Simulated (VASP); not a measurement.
# CaY (C2/m) in VASP: electric field gradients with LDA

Aim: the electric field gradients of CaY with LDA.

Everything below comes from runs of VASP 6.6.1. Logs are shortened: lines on timing, memory, paths and dates and some standing lists are left out, and cuts for length are marked.

### Step 1. The structure

It takes space group C2/m (No. 12, monoclinic). The conventional cell has a = 3.953 Å, b = 5.866 Å, c = 6.176 Å, α = 90.00°, β = 90.28°, γ = 90.00°. Ca (site symmetry 2/m) is surrounded by 6 Ca at 3.54 to 3.95 Å and 4 Y at 3.66 to 3.67 Å. Y (site symmetry 2/m) has 6 Y at 3.54 to 3.95 Å and 4 Ca at 3.66 to 3.67 Å as nearest neighbours.

The cell comes from a database or a generator and needn't be the stable form of this composition.

### Step 2. Electric field gradients, LDA

File INCAR:

```
PREC = Accurate ; ENCUT = 520
EDIFF = 1E-8 ; ISMEAR = -1
SIGMA = 0.05 ; LREAL = F
LASPH = T ; NELM = 100
ALGO = Fast ; ISIF = 2
LWAVE = F ; LCHARG = F
GGA = CA ; LEFG = T
NBANDS = 18
```

File KPOINTS:

```
regular mesh
0
Gamma
  11 11 6
```

File POSCAR:

```
CaY
1.0
    1.9766574348     -2.9332380000      0.0000000000
    1.9766574348      2.9332380000      0.0000000000
   -0.0302115573      0.0000000000      6.1761332710
Ca Y
1 1
Direct
    0.0000000000      0.0000000000      0.0000000000
    0.5000000000      0.5000000000      0.5000000000
```

Potentials or basis: VASP PAW LDA potentials, release 64 (Ca_sv, Y_sv).

Command:

```bash
> cat potpaw_LDA.64/Ca_sv/POTCAR potpaw_LDA.64/Y_sv/POTCAR > POTCAR
> mpirun -np 1 vasp_std > vasp.out
```

OUTCAR:

```text
PREC = Accurate
   ENCUT = 520
   EDIFF = 1E-8
   ISMEAR = -1
   LREAL = F
   LASPH = T
   NELM = 100
   ISIF = 2
   GGA = CA

 ion  position               nearest neighbor table
   1  0.000  0.000  0.000-   2 3.66   2 3.66   2 3.67   2 3.67
   2  0.500  0.500  0.500-   1 3.66   1 3.66   1 3.67   1 3.67

  LATTYP: Found a base centered monoclinic cell.
 ALAT       =     3.9533148696
 B/A-ratio  =     1.4839384652
 C/A-ratio  =     1.5622856683
 COS(beta)  =    -0.0048916036

  Lattice vectors:

 A1 = (   1.9766574348,  -2.9332380000,   0.0000000000)
 A2 = (   1.9766574348,   2.9332380000,   0.0000000000)
 A3 = (  -0.0302115573,   0.0000000000,   6.1761332710)

Analysis of symmetry for initial positions (statically):
=====================================================================
 Subroutine PRICEL returns:
 Original cell was already a primitive cell.

 Routine SETGRP: Setting up the symmetry group for a
 base centered monoclinic supercell.

 Subroutine GETGRP returns: Found  4 space group operations
 (whereof  4 operations were pure point group operations)
 out of a pool of  4 trial point group operations.

The static configuration has the point symmetry C_2h.

Analysis of symmetry for dynamics (positions and initial velocities):
=====================================================================
 Subroutine PRICEL returns:
 Original cell was already a primitive cell.

 Routine SETGRP: Setting up the symmetry group for a
 base centered monoclinic supercell.

 Subroutine GETGRP returns: Found  4 space group operations
 (whereof  4 operations were pure point group operations)
 out of a pool of  4 trial point group operations.

The dynamic configuration has the point symmetry C_2h.

 Subroutine INISYM returns: Found  4 space group operations
 (whereof  4 operations are pure point group operations),
 and found     1 'primitive' translations

----------------------------------------------------------------------------------------

                                     Primitive cell

  volume of cell :      71.6185

  direct lattice vectors                    reciprocal lattice vectors
     1.976657435 -2.933238000  0.000000000     0.252952278 -0.170460085  0.001237357
     1.976657435  2.933238000  0.000000000     0.252952278  0.170460085  0.001237357
    -0.030211557  0.000000000  6.176133271     0.000000000  0.000000000  0.161913605

  length of vectors
     3.537097649  3.537097649  6.176207163     0.305029550  0.305029550  0.161913605

  position of ions in fractional coordinates (direct lattice)
     0.000000000  0.000000000  0.000000000
     0.500000000  0.500000000  0.500000000

  ion indices of the primitive-cell ions
   primitive index   ion index
                 1           1
                 2           2

----------------------------------------------------------------------------------------

 KPOINTS: regular mesh

Automatic generation of k-mesh.
 Grid dimensions read from file:
 generate k-points for:   11   11    6

 Generating k-lattice:

  Cartesian coordinates                     Fractional coordinates (reciprocal lattice)
     0.022995662 -0.015496371  0.000112487     0.090909091  0.000000000  0.000000000
     0.022995662  0.015496371  0.000112487     0.000000000  0.090909091  0.000000000
     0.000000000  0.000000000  0.026985601     0.000000000  0.000000000  0.166666667

  Length of vectors
     0.027729959  0.027729959  0.026985601

  Shift w.r.t. Gamma in fractional coordinates (k-lattice)
     0.000000000  0.000000000  0.000000000

 Subroutine IBZKPT returns following result:
 ===========================================

 Found    204 irreducible k-points:

 Following reciprocal coordinates:
            Coordinates               Weight
  0.000000  0.000000  0.000000      1.000000
  0.090909  0.000000  0.000000      4.000000
  0.181818  0.000000  0.000000      4.000000
  0.272727  0.000000 -0.000000      4.000000
  0.363636  0.000000 -0.000000      4.000000
  0.454545  0.000000  0.000000      4.000000
[... 16 lines left out ...]
 -0.272727  0.181818  0.000000      4.000000
 -0.181818  0.181818  0.000000      2.000000
 [... further k-points ...]
   k-points           NKPTS =    204   k-points in BZ     NKDIM =    204   number of bands    NBANDS=     18
   number of dos      NEDOS =    301   number of ions     NIONS =      2
   total plane-waves  NPLWV =  37632
   dimension x,y,z NGX =    28 NGY =   28 NGZ =   48
   dimension x,y,z NGXF=    56 NGYF=   56 NGZF=   96
   ions per type =               1   1
   NGX,Y,Z   is equivalent  to a cutoff of  13.16, 13.16, 12.92 a.u.
   NGXF,Y,Z  is equivalent  to a cutoff of  26.32, 26.32, 25.84 a.u.
 SYSTEM =  unknown system
   PREC   = accura    normal or accurate (medium, high low for compatibility)
   ISTART =      0    job   : 0-new  1-cont  2-samecut
   ICHARG =      2    charge: 1-file 2-atom 10-const
   ISPIN  =      1    spin polarized calculation?
   LNONCOLLINEAR =      F non collinear calculations
   LSORBIT =      F    spin-orbit coupling
   LASPH  =      T    aspherical Exc in radial PAW
   ENCUT  =  520.0 eV  38.22 Ry    6.18 a.u.   6.58  6.58 11.48*2*pi/ulx,y,z
   NELM   =    100;   NELMIN=  2; NELMDL= -5     # of ELM steps
   EDIFF  = 0.1E-07   stopping-criterion for ELM
   LREAL  =      F    real-space projection
   EDIFFG = 0.1E-06   stopping-criterion for IOM
   NSW    =      0    number of steps for IOM
   IBRION =     -1    ionic relax: 0-MD 1-quasi-New 2-CG
   NFREE  =      0    steps in history (QN), initial steepest desc. (CG)
   ISIF   =      2    stress and relaxation
   ISYM   =      2    0-nonsym 1-usesym 2-fastsym
   POTIM  = 0.5000    time-step for ionic-motion
   TEBEG  =    0.0;   TEEND  =   0.0 temperature during run
   PSTRESS=    0.0 pullay stress
   NELECT =      21.0000    total number of electrons
   NUPDOWN=      -1.0000    fix difference up-down
   EMIN   =  10.00;   EMAX   =-10.00  energy-range for DOS
   EFERMI =   0.00;   METHOD = LEGACY
   ISMEAR =    -1;   SIGMA  =   0.05  broadening in eV -4-tet -1-fermi 0-gaus
   EFERMI_NEDOS =   21; number of points for ismear=-14 and -15
   IALGO  =     68    algorithm
   IMIX   =      4    mixing-type and parameters
     AMIX     =   0.40;   BMIX     =  1.00
     AMIX_MAG =   1.60;   BMIX_MAG =  1.00
  volume/ion in A,a.u.               =      35.81       241.65
  Fermi-wavevector in a.u.,A,eV,Ry     =   1.087609  2.055283 16.094242  1.182893
  Thomas-Fermi vector in A             =   2.223772
   LORBIT       =      0    0 simple, 1 ext, 2 COOP (PROOUT), +10 PAW based schemes
   GGA     = CA    functional components
   LHFCALC =     F    Hartree Fock is set to
   AEXX    =    0.0000 exact exchange contribution
   IVDW    =     0    specifies the selected vdW correction
   LEPSILON=     F    determine dielectric tensor
   LRPA    =     F    only Hartree local field effects (RPA)
 non-spin polarized calculation
 RMM-DIIS sequential band-by-band and
  energy-cutoff  :      520.00
  volume of cell :       71.62
 maximum number of plane-waves:      1963
   NGX = 13   NGY = 13   NGZ = 23

 number of electron      21.0000001 magnetization

 Free energy of the ion-electron system (eV)
  ---------------------------------------------------
  ext. energy  EPLUGINS =         0.00000000
  ---------------------------------------------------
  free energy    TOTEN  =        -8.83672836 eV

  energy without entropy =       -8.80654355  energy(sigma->0) =       -8.82163595

 E-fermi :   2.5114     XC(G=0):  -8.9132

 val. band max:        2.5113373847   @ k =  -0.0909  -0.4545   0.1667
 cond. band min:       2.5124453921   @ k =   0.3636   0.2727  -0.0000
 fundamental gap:      0.0011080074
 Fermi energy:         2.5113861130

 k-point     1 :       0.0000    0.0000    0.0000
  band No.  band energies     occupation
      1     -40.4132      2.00000
      2     -38.5551      2.00000
      3     -20.5585      2.00000
      4     -20.3156      2.00000
      5     -20.2800      2.00000
      6     -19.7993      2.00000
[... 10 lines left out ...]
     17       6.0079      0.00000
     18       6.6305      0.00000

 k-point     2 :       0.0909    0.0000    0.0000
  band No.  band energies     occupation
      1     -40.4107      2.00000
      2     -38.5533      2.00000
      3     -20.5527      2.00000
      4     -20.3361      2.00000
      5     -20.2919      2.00000
      6     -19.7998      2.00000
[... 10 lines left out ...]
     17       6.0064      0.00000
     18       6.5665      0.00000

 k-point     3 :       0.1818    0.0000    0.0000
  band No.  band energies     occupation
      1     -40.4040      2.00000
      2     -38.5485      2.00000
      3     -20.5370      2.00000
      4     -20.4105      2.00000
      5     -20.3038      2.00000
      6     -19.8400      2.00000
[... 10 lines left out ...]
     17       6.1055      0.00000
     18       6.5028      0.00000

 k-point     4 :       0.2727    0.0000   -0.0000
  band No.  band energies     occupation
      1     -40.3952      2.00000
      2     -38.5423      2.00000
      3     -20.5166      2.00000
      4     -20.5118      2.00000
      5     -20.3129      2.00000
      6     -19.9025      2.00000
[... 10 lines left out ...]
     17       6.2017      0.00000
     18       6.3845      0.00000

 k-point     5 :       0.3636    0.0000   -0.0000
  band No.  band energies     occupation
      1     -40.3871      2.00000
      2     -38.5366      2.00000
      3     -20.6049      2.00000
      4     -20.4966      2.00000
      5     -20.3203      2.00000
      6     -19.9608      2.00000
[... 10 lines left out ...]
     17       6.2951      0.00000
     18       6.7064      0.00000

 k-point     6 :       0.4545    0.0000    0.0000
  band No.  band energies     occupation
      1     -40.3823      2.00000
      2     -38.5331      2.00000
      3     -20.6593      2.00000
      4     -20.4849      2.00000
      5     -20.3246      2.00000
      6     -19.9954      2.00000
[... 307 lines left out ...]
 k-point    21 :      -0.4545    0.1818   -0.0000
  band No.  band energies     occupation
      1     -40.3774      2.00000
      2     -38.5296      2.00000
      3     -20.6380      2.00000
      4     -20.4858      2.00000
      5     -20.3944      2.00000
      6     -19.9753      2.00000
[... 10 lines left out ...]
     17       6.3100      0.00000
     18       6.4870      0.00000

 k-point    22 :      -0.3636    0.1818    0.0000
  band No.  band energies     occupation
      1     -40.3830      2.00000
      2     -38.5336      2.00000
      3     -20.5811      2.00000
      4     -20.5014      2.00000
      5     -20.3796      2.00000
      6     -19.9374      2.00000
[... 10 lines left out ...]
     17       6.3196      0.00000
     18       6.3869      0.00000

 k-point    23 :      -0.2727    0.1818    0.0000
  band No.  band energies     occupation
      1     -40.3908      2.00000
      2     -38.5392      2.00000
      3     -20.5192      2.00000
      4     -20.4937      2.00000
      5     -20.3706      2.00000
      6     -19.8804      2.00000
[... 10 lines left out ...]
     17       5.8187      0.00000
     18       6.4423      0.00000

 k-point    24 :      -0.1818    0.1818    0.0000
  band No.  band energies     occupation
      1     -40.3984      2.00000
      2     -38.5446      2.00000
      3     -20.5335      2.00000
      4     -20.4108      2.00000
      5     -20.3625      2.00000
      6     -19.8240      2.00000
[... 10 lines left out ...]
     17       5.3266      0.00000
     18       6.0738      0.00000

 [... further k-points ...]

------------------------ aborting loop because EDIFF is reached ----------------------------------------

  FORCE on cell =-STRESS in cart. coord.  units (eV):
  Direction    XX          YY          ZZ          XY          YZ          ZX
  --------------------------------------------------------------------------------------
  -------------------------------------------------------------------------------------
  Total       -1.2102175     -1.1559491     -1.1826875      0.0000000      0.0000000      0.0330533
  in kB      -27.0737635    -25.8597267    -26.4578901      0.0000000      0.0000000      0.7394350
  external PRESSURE =     -26.4637934 kB  Pullay stress =       0.0000000 kB

 VOLUME and BASIS-vectors are now :
 -----------------------------------------------------------------------------
  energy-cutoff  :      520.00
  volume of cell :       71.62
      direct lattice vectors                 reciprocal lattice vectors
     1.976657435 -2.933238000  0.000000000     0.252952278 -0.170460085  0.001237357
     1.976657435  2.933238000  0.000000000     0.252952278  0.170460085  0.001237357
    -0.030211557  0.000000000  6.176133271     0.000000000  0.000000000  0.161913605

 POSITION                                       TOTAL-FORCE (eV/Angst)
 -----------------------------------------------------------------------------------
      0.00000      0.00000      0.00000         0.000000      0.000000      0.000000
      1.96155      0.00000      3.08807        -0.000000      0.000000      0.000000
 -----------------------------------------------------------------------------------
    total drift:                                0.000000      0.000000      0.000000

  FREE ENERGIE OF THE ION-ELECTRON SYSTEM (eV)
  ---------------------------------------------------
  free  energy   TOTEN  =        -8.8367283556 eV

  energy  without entropy=       -8.8065435466  energy(sigma->0) =       -8.82163595

 Electric field gradients (V/A^2)
---------------------------------------------------------------------
 ion       V_xx      V_yy      V_zz      V_xy      V_xz      V_yz
---------------------------------------------------------------------
   1      15.943    10.243   -26.185     0.000     0.925    -0.000
   2     -17.877    30.449   -12.572    -0.000     1.237    -0.000
---------------------------------------------------------------------

 Electric field gradients after diagonalization (V/A^2)
 (convention: |V_zz| > |V_xx| > |V_yy|)
----------------------------------------------------------------------
 ion       V_xx      V_yy      V_zz     asymmetry (V_yy - V_xx)/ V_zz
----------------------------------------------------------------------
   1      15.963    10.243   -26.206       0.218
   2     -18.151   -12.298    30.449       0.192
----------------------------------------------------------------------

           NMR quadrupolar parameters

 Cq : quadrupolar parameter    Cq=e*Q*V_zz/h
 eta: asymmetry parameters     (V_yy - V_xx)/ V_zz
 Q  : nuclear electric quadrupole moment in mb (millibarn)
----------------------------------------------------------------------
 ion       Cq(MHz)       eta       Q (mb)
----------------------------------------------------------------------
   1      -0.063       0.218       1.000
   2       0.074       0.192       1.000
----------------------------------------------------------------------
```

Wall time 10 min (1 thread of Intel Xeon 6975P-C (Granite Rapids), shared host); peak memory 0.42 GiB.

What came out:

| Property | Result |
| --- | --- |
| Free energy | -8.8367 eV |
| Pressure | -2.6 GPa |
| Band gap on the k mesh | none (metal or under the smearing width) |

Electric field gradients, principal values (V/Å²):
| atom | Vxx | Vyy | Vzz |
| --- | --- | --- | --- |
| 1 Ca | 10.243 | 15.963 | -26.206 |
| 2 Y | -12.298 | -18.151 | 30.449 |
